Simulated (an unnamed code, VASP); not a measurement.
**SnO in two plane-wave programs**

Wanted: the spread between two codes on one cell, functional and k mesh. The cell is taken from a series of runs on this material, whose earlier steps may have relaxed, scaled, displaced or heated it; both programs get it as it stands.

Program: the unnamed code. Level of theory: plane waves, with VASP 6.6.1 beside it; single point at r2SCAN. Results are calculated unless marked as measured.

### Step 1. The starting structure

The cell holds 4 atoms: 2 Sn and 2 O. Its edges and angles: a = 4.222 Å, b = 3.355 Å, c = 17.632 Å, α = 90.0°, β = 90.0°, γ = 90.0°. It derives from SnO. As first built, before any earlier steps moved the atoms (in the runner's words): kind sheets cut from a layered crystal; sheets 1. Vacuum lies along c.

### Step 2. VASP: single point, r2SCAN

A single point gives forces, pressure and levels at one fixed geometry, so differences don't come from the geometry; what else differs is listed under the comparison.

Lines of VASP's logs that name or quote its potential files are left out.

INCAR reads:

```
SYSTEM = SnO
PREC = Accurate
ENCUT = 670
EDIFF = 1E-06
NELM = 100
ISMEAR = 0
SIGMA = 0.05
LREAL = .FALSE.
ALGO = Normal
METAGGA = R2SCAN
LASPH = .TRUE.
NBANDS = 26
LORBIT = 11
LWAVE = .FALSE.
LCHARG = .FALSE.
KPAR = 2
ISIF = 0
LDIPOL = .TRUE.
IDIPOL = 3
DIPOL = 0.5 0.5 0.5
LVHAR = .TRUE.
```

POSCAR reads:

```
SnO
1.0
    4.2219700000      0.0000000000      0.0000000000
    0.0000000000      3.3550050000      0.0000000000
    0.0000000000      0.0000000000     17.6317515700
Sn O
2 2
Direct
    0.5041388200      0.0000000000      0.5734611000
    0.0041388200      0.5000000000      0.4265389000
    0.2458621800      0.5000000000      0.5312011300
    0.7458621800      0.0000000000      0.4687988700
```

KPOINTS reads:

```
Automatic mesh
0
Gamma
6 7 1
0 0 0
```

PAW data sets: Sn_d_GW and O_GW (PBE family, release 64).

On the command line:

```sh
$ mpirun -np 2 vasp_std
```

Numbers of over 12 decimals in the logs are rounded to 6 here.

Log:

```text
[banner, memory and clock lines left out]
running    2 mpi-ranks, on    1 nodes
 distrk:  each k-point on    1 cores,    2 groups
 distr:  one band on    1 cores,    1 groups

 POSCAR found type information on POSCAR SnO
 POSCAR found :  2 types and       4 ions
|                                                                             |
|               ----> ADVICE to this user running VASP <----                  |
|                                                                             |
|     You enforced a specific xc type in the INCAR file but a different       |
|     [... a line on the potential file left out ...]
|     I HOPE YOU KNOW WHAT YOU ARE DOING!                                     |
|                                                                             |

 LDA part: xc-table for (None), standard interpolation
 POSCAR, INCAR and KPOINTS ok, starting setup
 FFT: planning ... GRIDC
 FFT: planning ... GRID_SOFT
 FFT: planning ... GRID
 WAVECAR not read
 entering main loop
       N       E                     dE             d eps       ncg     rms          rms(c)
DAV:   1     0.475299586124E+03    0.47530E+03   -0.17874E+04  1110   0.760E+03
DAV:   2     0.785441435984E+02   -0.39676E+03   -0.38315E+03  1546   0.143E+03
DAV:   3    -0.592871829382E+02   -0.13783E+03   -0.13514E+03  1558   0.428E+02
DAV:   4    -0.790305992262E+02   -0.19743E+02   -0.19619E+02  1644   0.153E+02
DAV:   5    -0.798266411609E+02   -0.79604E+00   -0.79267E+00  1504   0.309E+01    0.142E+01
DAV:   6    -0.661315340958E+02    0.13695E+02   -0.13837E+01  1536   0.244E+02    0.517E+00
DAV:   7    -0.666000273246E+02   -0.46849E+00   -0.35054E+00  1536   0.239E+01    0.556E+00
DAV:   8    -0.666674176335E+02   -0.67390E-01   -0.19869E-01  1560   0.143E+01    0.686E+00
DAV:   9    -0.666734621638E+02   -0.60445E-02   -0.24151E-01  1504   0.210E+01    0.170E+00
DAV:  10    -0.666220010422E+02    0.51461E-01   -0.19262E-01  1648   0.112E+01    0.489E-01
DAV:  11    -0.666233163576E+02   -0.13153E-02   -0.31580E-02  1560   0.294E+00    0.161E-01
DAV:  12    -0.666257069968E+02   -0.23906E-02   -0.44585E-03  1504   0.244E+00    0.189E-01
DAV:  13    -0.666263947525E+02   -0.68776E-03   -0.17417E-03  1528   0.543E-01    0.744E-02
DAV:  14    -0.666270896546E+02   -0.69490E-03   -0.47023E-04  1376   0.106E+00    0.549E-02
[...]
DAV:  18    -0.666276984362E+02   -0.63774E-04   -0.14642E-05   904   0.505E-02    0.156E-02
DAV:  19    -0.666278006103E+02   -0.10217E-03   -0.59714E-05  1078   0.185E-01    0.835E-03
DAV:  20    -0.666278126829E+02   -0.12073E-04   -0.11192E-05  1104   0.576E-02    0.671E-03
DAV:  21    -0.666278291962E+02   -0.16513E-04   -0.41120E-06   728   0.716E-02    0.236E-03
DAV:  22    -0.666278339848E+02   -0.47886E-05   -0.17501E-06   872   0.299E-02    0.532E-04
DAV:  23    -0.666278355875E+02   -0.16027E-05   -0.47634E-07   768   0.307E-02    0.139E-03
DAV:  24    -0.666278368463E+02   -0.12588E-05   -0.30387E-07   734   0.241E-02    0.912E-04
DAV:  25    -0.666278368421E+02    0.41819E-08   -0.23364E-07   768   0.164E-02
   1 F= -.66627837E+02 E0= -.66627837E+02  d E =-.385160E-13
```

Parts of OUTCAR (step 2):

```text
ion  position               nearest neighbor table
   1  0.504  0.000  0.573-   4 2.11   3 2.14   3 2.14
   2  0.004  0.500  0.427-   3 2.11   4 2.14   4 2.14
   3  0.246  0.500  0.531-   2 2.11   1 2.14   1 2.14
   4  0.746  0.000  0.469-   1 2.11   2 2.14   2 2.14

  LATTYP: Found a simple orthorhombic cell.
 ALAT       =     3.3550050000
 B/A-ratio  =     1.2584094510
 C/A-ratio  =     5.2553577625

 Subroutine GETGRP returns: Found  4 space group operations
 (whereof  2 operations were pure point group operations)

The static configuration has the point symmetry C_1h.
 The point group associated with its full space group is C_2v.

 Found     16 irreducible k-points:

   k-points           NKPTS =     16   k-points in BZ     NKDIM =     16   number of bands    NBANDS=     26

   dimension x,y,z NGX =    36 NGY =   28 NGZ =  150
   dimension x,y,z NGXF=    72 NGYF=   56 NGZF=  300

   ENCUT  =  670.0 eV  49.24 Ry    7.02 a.u.   8.91  7.08 37.21*2*pi/ulx,y,z

   NELECT =      40.0000    total number of electrons

 k-points in reciprocal lattice and weights: Automatic mesh
   0.00000000  0.00000000  0.00000000       0.024
   0.16666667  0.00000000  0.00000000       0.048
   0.33333333  0.00000000  0.00000000       0.048
   0.50000000  0.00000000  0.00000000       0.024
   0.00000000  0.14285714  0.00000000       0.048
   0.16666667  0.14285714  0.00000000       0.095
   0.33333333  0.14285714  0.00000000       0.095
   0.50000000  0.14285714  0.00000000       0.048
   0.00000000  0.28571429  0.00000000       0.048
[...]
0.33333333  0.42857143  0.00000000       0.095
   0.50000000  0.42857143  0.00000000       0.048

 dipolmoment           0.000000      0.000000     -0.000000 electrons x Angstroem

 average (electrostatic) potential at core
       1 -87.9559       2 -87.9559       3 -81.1257       4 -81.1257

 E-fermi :  -2.8287

 k-point     1 :       0.0000    0.0000    0.0000
  band No.  band energies     occupation
    ...
     16      -6.7010      2.00000
     17      -6.5495      2.00000
     18      -5.4067      2.00000
     19      -4.5201      2.00000
     20      -3.3686      2.00000
     21       0.8747      0.00000
     22       1.0349      0.00000
     23       2.3893      0.00000
     24       2.7446      0.00000
     25       3.0680      0.00000
    ...

 k-point     2 :       0.1667    0.0000    0.0000
  band No.  band energies     occupation
    ...
     16      -6.4092      2.00000
     17      -6.3961      2.00000
     18      -5.4885      2.00000
     19      -4.3772      2.00000
     20      -3.4622      2.00000
     21       0.6052      0.00000
     22       1.0983      0.00000
     23       1.9829      0.00000
     24       2.5442      0.00000
     25       3.1203      0.00000
    ...

 k-point     3 :       0.3333    0.0000    0.0000
  band No.  band energies     occupation
    ...
     16      -6.0201      2.00000
     17      -5.9454      2.00000
     18      -5.7179      2.00000
     19      -4.2204      2.00000
     20      -3.7607      2.00000
     21       0.1245      0.00000
     22       0.3945      0.00000
     23       2.1427      0.00000
     24       2.8934      0.00000
     25       3.7755      0.00000
    ...

  energy-cutoff  :      670.00
  volume of cell :      249.75
      direct lattice vectors                 reciprocal lattice vectors
     4.221970000  0.000000000  0.000000000     0.236856254  0.000000000  0.000000000
     0.000000000  3.355005000  0.000000000     0.000000000  0.298062149  0.000000000
     0.000000000  0.000000000 17.631751570     0.000000000  0.000000000  0.056715863

 POSITION                                       TOTAL-FORCE (eV/Angst)
 -----------------------------------------------------------------------------------
      2.12846      0.00000     10.11112        -0.000638      0.000000     -0.005929
      0.01747      1.67750      7.52063        -0.000638      0.000000      0.005929
      1.03802      1.67750      9.36601         0.000638      0.000000     -0.007885
      3.14901      0.00000      8.26575         0.000638      0.000000      0.007885
 -----------------------------------------------------------------------------------
    total drift:                                0.004400      0.000000      0.000004

  FREE ENERGIE OF THE ION-ELECTRON SYSTEM (eV)
  ---------------------------------------------------
  free  energy   TOTEN  =       -66.6278368421 eV

  energy  without entropy=      -66.6278368421  energy(sigma->0) =      -66.62783684

 vacuum level on the upper side and lower side of the slab         2.634         2.634

 total charge
# of ion       s       p       d       f       tot
--------------------------------------------------
    1        0.834   0.763  10.111   0.071  11.780
    2        0.834   0.763  10.111   0.071  11.780
    3        1.548   3.425   0.000   0.000   4.974
    4        1.548   3.425   0.000   0.000   4.974
--------------------------------------------------
tot          4.765   8.377  20.222   0.143  33.507

[... 3 further parts left out ...]
```

### Step 3. The unnamed code: single point, r2SCAN

The unnamed code runs on its default PAW (the set named soft_2) files.

The same cell, functional, mesh and smearing now go to the unnamed code, which takes its cutoff from its data sets.

input.yaml reads:

```yaml
crystal:
  lattice:
    - [4.22197, 0.0, 0.0]
    - [0.0, 3.355005, 0.0]
    - [0.0, 0.0, 17.63175157]
  atoms:
    - { symbol: Sn, position: [0.50413882, 0.0, 0.5734611] }
    - { symbol: Sn, position: [0.00413882, 0.5, 0.4265389] }
    - { symbol: O, position: [0.24586218, 0.5, 0.53120113] }
    - { symbol: O, position: [0.74586218, 0.0, 0.46879887] }
hamiltonian:
  xc: r2scan
  pseudopotentials: { kind: paw }
kpoints:
  mp_grid: { grid: [6, 7, 1] }
scf:
  occupations: { method: gaussian, width: 0.05 }
  n_extra_bands: 5
efield:
  axis: 3
  dipole_correction: true
  ramp_width: 0.04
output:
  forces: true
  eigenvalues: true
  write_density: true
  write_potential: true
  elf: true
  volumetric_format: npy
```

On the command line:

```sh
$ dft run input.yaml --threads 2 --pin off --max-ram 4608MiB --backend cpu --events-out ev --progress --plain --runs-dir out
```

Log:

```text
scf.n_extra_bands = 5 over 20 filled bands (N_el = 40.0): the run solves 25 bands
Engine: dft, aarch64-unknown-linux-gnu
Pseudopotentials: kind: paw
Pseudopotential: Sn, paw, valence charge 14, recommended cutoff 500 eV (meta_gga), Sn.paw
Pseudopotential: O, paw, valence charge 6, recommended cutoff 500 eV (meta_gga), O.paw
Functional definition: r2SCAN
  parameter k0 = 0.174
  parameter k1 = 0.065
  parameter a1 = 4.9479
  exchange = r2scan_x(k0 = k0, k1 = k1, a1 = a1)
  correlation = r2scan_c
Crystal: 4 atoms, lattice volume = 249.749 Å³
Basis set: ecut = 500 eV, 6339 PW (Γ), exchange–correlation on 128×100×540 points (64 copies of the dense FFT grid, shifted against one another)
Bands: 25, of which v1, the nominal top of the filled ones, is band 20 counted from 1 (19 counted from 0)
Symmetry: 2 space group operations
k-points: 16 of 42 (time reversal used)
Non-local potential: Sn, projectors of the file, l = 0: 2, l = 1: 2, l = 2: 2, l = 3: 2
Non-local potential: O, projectors of the file, l = 0: 2, l = 1: 2, l = 2: 1
PAW form: soft (Blöchl's): semilocal exchange-correlation on the pseudo side does not see the compensation charge
PAW frozen core: Sn, regenerated for the run's functional (the file was generated under x = pbe(κ = 0.804, μ = 0.219515), c = pbe(β = 0.066725))
PAW frozen core: O, regenerated for the run's functional (the file was generated under x = pbe(κ = 0.804, μ = 0.219515), c = pbe(β = 0.066725))
PAW one-centre angular grid: Sn, 590 points (default); XC on 249 of its mesh's 2787 points in the sphere
PAW one-centre angular grid: O, 302 points (default); XC on 160 Gauss nodes
Initial density: superposition of atomic densities (neutral atoms: chi_scale 0, normalization atom), corrected by the library's trained network
Initial wavefunctions: pseudopotential atomic-orbital guess
Functional: x = r2scan, c = r2scan; τ floored in thin density (d = 2e-4 eV/Å³)
SCF iter   1: F=—  HF=-13214.220769 eV  |F-HF|=—  |Δ(HF+E_count)|=         —  Δρ=3.78e-3  dr2=4.00e-2  dr2_τ=1.06e-1  ethr=1.77e-3  p=0.000 e·Å  D=8.90e-14 V/Å  ΔV_dip=-0.00 eV  dr2_dipole=1.06e-9  V_vac-E_F(+/−)=4.02/4.02 eV  ⟨swp⟩=7.0  Hψ=1995  notcnv=0
efield: sawtooth ramp at fractional position 0.9800 (placed from the atoms, in the widest stretch of the axis that holds none; the zero of the levels goes with the place), width 0.0400; the density the first Hamiltonian is built on has a dipole p = 0.000 e·Å; the dipole correction subtracts the counter field D = 8.90e-14 V/Å, which shifts the + side's vacuum level by -0.00 eV against the − side's; the planar-averaged density in the ramp window peaks in size at 2.0e-5 e/Å³
preconditioner: auto → Resta (q_TF=auto, 2.011 Å⁻¹)  ε∞=1.6  [insulator: Δε(μ)=3.037 eV  Ē_g=18.762 eV  σ=0.050 eV  W_gap=1.00  n_scr=34 (ndim 8)  ℏωp=14.9 eV  f_vac=0.646  D(μ)=0.00/eV (n_scr^D=0)  ε∞_Penn≈1.6  vacuum switching on, ρ_ref=2.6e-2 e/Å³]
SCF iter   2: F=—  HF=-13214.277001 eV  |F-HF|=—  |Δ(HF+E_count)|=   5.62e-2  Δρ=2.10e-3  dr2=7.72e-3  dr2_τ=3.52e-4  ethr=1.00e-4  p=0.000 e·Å  D=1.20e-5 V/Å  ΔV_dip=-0.00 eV  dr2_dipole=2.27e-9  V_vac-E_F(+/−)=4.15/4.15 eV  ⟨swp⟩=3.1  Hψ=946  notcnv=0  defer=16
SCF iter   3: F=—  HF=-13214.278852 eV  |F-HF|=—  |Δ(HF+E_count)|=   1.85e-3  Δρ=1.21e-3  dr2=3.43e-3  dr2_τ=3.33e-4  ethr=1.93e-5  p=-0.000 e·Å  D=-2.63e-5 V/Å  ΔV_dip=0.00 eV  dr2_dipole=1.22e-8  V_vac-E_F(+/−)=4.17/4.17 eV  ⟨swp⟩=2.7  Hψ=611  notcnv=0  defer=16
SCF iter   4: F=—  HF=-13214.278269 eV  |F-HF|=—  |Δ(HF+E_count)|=   5.83e-4  Δρ=3.11e-4  dr2=2.72e-4  dr2_τ=4.88e-5  ethr=8.56e-6  p=0.000 e·Å  D=7.82e-6 V/Å  ΔV_dip=-0.00 eV  dr2_dipole=1.15e-9  V_vac-E_F(+/−)=4.21/4.21 eV  ⟨swp⟩=2.3  Hψ=603  notcnv=0  defer=16
SCF iter   5: F=—  HF=-13214.278287 eV  |F-HF|=—  |Δ(HF+E_count)|=   1.83e-5  Δρ=5.60e-5  dr2=6.07e-6  dr2_τ=3.95e-7  ethr=6.79e-7  p=-0.000 e·Å  D=-7.59e-7 V/Å  ΔV_dip=0.00 eV  dr2_dipole=5.24e-12  V_vac-E_F(+/−)=4.20/4.20 eV  ⟨swp⟩=2.1  Hψ=562  notcnv=0  defer=16
SCF iter   6: F=—  HF=-13214.278277 eV  |F-HF|=—  |Δ(HF+E_count)|=   1.05e-5  Δρ=2.26e-5  dr2=1.13e-6  dr2_τ=8.14e-8  ethr=1.52e-8  p=0.000 e·Å  D=3.00e-6 V/Å  ΔV_dip=-0.00 eV  dr2_dipole=1.96e-10  V_vac-E_F(+/−)=4.20/4.20 eV  ⟨swp⟩=3.0  Hψ=870  notcnv=0  defer=16
SCF iter   7: F=-13214.278277 eV  HF=-13214.278277 eV  |F-HF|=9.59e-9  |Δ(HF+E_count)|=   2.33e-7  Δρ=4.40e-6  dr2=3.59e-8  dr2_τ=3.10e-9  ethr=2.50e-10  p=-0.000 e·Å  D=-3.38e-6 V/Å  ΔV_dip=0.00 eV  dr2_dipole=2.35e-10  V_vac-E_F(+/−)=4.20/4.20 eV  ⟨swp⟩=17.0  Hψ=3596  notcnv=0
SCF 1 converged in 7 iterations: F = -13214.278277 eV  dr2 = 3.59e-8
  greatest PAW one-centre occupation: 0.993 electrons in one spin orbital (limit 2), on the Sn atom at site 0 (counted from 0), in its partial waves of l = 2
WARN: The output density's exchange-correlation potential varies sharply where the density is thin. Do not read a vacuum level from v_tot or v_xc, or from such a field of the output density. On a cell that repeats whose density bears no net charge and no dipole along the vacuum's axis use v_es (v_loc + v_h of the components); under efield.dipole_correction with no amplitude use v_es + v_field, which holds any externa [...]
SCF converged after 7 iterations
Free energy (F): -13214.278277 eV
Harris-Foulkes:  -13214.278277 eV  (|F-HF|=9.59e-9)
Internal energy: -13214.278277 eV  (E = F + TS)
E sigma→0 (E₀):  -13214.278277 eV
Fermi energy:    -0.262031 eV
Dipole field:    D = 0.000015 V/Å  (p = 0.000021 e·Å, saw-weighted, corrected)
Work function:   Φ+ = 4.2031 eV   Φ− = 4.2033 eV
Levels:          The Fermi level and band energies are counted from a zero that moves with the ramp; work functions are not
--- Per-component energies (eV) ---
  E_band       = -614.389116
  E_kinetic    = 723.784780
  E_local      = -20095.395710  (includes V_loc(G=0)·N_el)
  E_nonlocal   = 29.877157
  E_hartree    = 9959.966329
  E_xc         = -895.490315
  E_vxc        = -419.271917  (∫ρ·V_xc dr)
  E_paw        = -8638.002709  (= ΣΔE_a)
  E_vpaw       = -800.448096  (= ΣTr[D̂ρ^β])
  E_aug_tail   = 0.002001  (compensation charges beyond the density's cutoff)
  E_vtau       = 27.138172  (kinetic-family band-sum trace: ∫τ·v_τ [+ j·A + Jᵃ·Aᵃ] dr)
  E_efield     = 0.000000  (sawtooth field / dipole correction)
  E_vefield    = 0.000000  (∫n·V_field dr)
  E_ewald      = 5699.573433
  E_core_change = 1.406758  (= ΣΔE_core)
  E_smearing   = -0.000000  (= −TS)
  E_closure    = 0.000000  (closes the sum)
  Σ components = -13214.278277   (vs F -13214.278277, Δ=0.00e0)
--- Forces (eV/Å), atoms counted from 1 ---
  atom   1  Sn    -0.01119279     0.00000000    -0.04800648
  atom   2  Sn    -0.01118102     0.00000000     0.04807063
  atom   3  O      0.01117179     0.00000000    -0.00711114
  atom   4  O      0.01120369     0.00000000     0.00706862
  max |Σ_I F_I| component: 2.16e-5 eV/Å
--- Band table (eV; the first three rows and the last of 16) ---
  k-point 0: bands = [... 16 lower, -5.2524, -4.1063, -3.2241, -2.0711, 2.1705, 2.3419, 3.7128, 4.0432, ... 1 higher]
  k-point 1: bands = [... 16 lower, -5.0754, -3.9400, -3.2328, -2.0307, 2.6282, 2.6557, 3.9935, 4.2712, ... 1 higher]
  k-point 2: bands = [... 16 lower, -4.6840, -3.7802, -2.9774, -1.9480, 2.2318, 3.4183, 3.7271, 4.1008, ... 1 higher]
  k-point 15: bands = [... 16 lower, -4.3679, -4.3678, -1.8640, -1.8640, 2.3511, 2.3511, 2.8721, 2.8721, ... 1 higher]
```

The job ended after 28 s (2 threads of Arm Neoverse N1, shared host; peak memory 0.81 GiB).

Reading the cycles: dr2 is the Hartree energy of the density residual (eV), the measure of convergence; HF is the Harris–Foulkes estimate of the energy, which meets the free energy F at convergence.

### Step 4. Side by side

Known differences besides the potentials themselves: VASP keeps PBE cores, the unnamed code makes them for the functional; the cutoff is 500 eV in the unnamed code and 670 eV in VASP. Total energies have different zeros and are not compared.

Compared:

| quantity | unnamed code | VASP | difference |
| --- | --- | --- | --- |
| gap on the k mesh (eV) | 3.034 | 3.038 | -0.004 |

At this near-relaxed geometry the largest component of a force difference is 42 meV/Å. A gap on the mesh is an upper bound, since the band edges may lie between its points.

### Step 5. What the set-up changes

Further runs change the set-up of one program: the unnamed code's method, potentials or start, or VASP's data sets, cutoff or form of LDA. The table gives the unnamed code less VASP for each quantity, since a change that brings one quantity closer may part another.

| run | r.m.s. force difference (meV/Å) | gap on the k mesh (eV) |
| --- | --- | --- |
| as above | 18 | -0.0040 |
| VASP with the data sets Sn_d and O_h and a cutoff of 1230 eV | 54 | 0.021 |

### Step 6. What came out

```
r.m.s. force difference (single point, r2SCAN) : 18 meV/Å
```

**Reading.** The r.m.s. force difference is 18 meV/Å (single point, r2SCAN), beyond the 12 meV/Å picked in this series as the mark of a large difference. Single point, r2SCAN, VASP with the data sets Sn_d and O_h and a cutoff of 1230 eV: r.m.s. force difference goes from 18 to 54 meV/Å; the difference in gap on the k mesh goes from -0.0040 to 0.021 eV. Such differences can come from data sets, numerical settings and the points named under the comparisons, not from the functional's error against experiment.

[Lines on the potential files, build, host, timing and source positions are cut from VASP's logs without a mark.]

[Logs are printed without paths, hosts, clocks, repeated set-up lines and the standing remarks that a program may print on its own settings, such as how far it seeks lower states.]

[Hosts, paths, dates, database ids (printed as entryN), source tags and the programs' standing remarks are cut or masked in the printed files.]
